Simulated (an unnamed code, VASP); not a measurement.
**One calculation of H4BrN, two programs**

```xyz
6
Lattice="4.0533 0.0000 0.0000 0.0000 4.0533 0.0000 0.0000 0.0000 4.0000" Properties=species:S:1:pos:R:3 pbc="T T T"
H     0.5999    0.5999    0.5920
H     0.5999    3.4534    3.4080
H     3.4534    3.4534    0.5920
H     3.4534    0.5999    3.4080
Br    2.0267    2.0267    2.0000
N     0.0000    0.0000    0.0000
```

Alike in both runs: task single point; functional PBEsol; k mesh 5 × 5 × 5; occupations gaussian, width 0.02 eV; no spin polarisation.

|  | VASP | unnamed code |
| --- | --- | --- |
| version | VASP 6.6.1 | unnamed code |
| potentials or method | VASP PAW PBE potentials, release 64 (H, Br, N), cutoff 520 eV | plane waves, PAW |
| valence electrons in the cell | 16 | 16 |

```tsv
	VASP	unnamed code	unnamed code less VASP
pressure (GPa)	0.4	0.4	+0.08
traceless stress, the component that is largest in VASP (GPa)	0.39	0.39	+0.002
```

VASP's potentials were made for PBE, not for PBEsol.
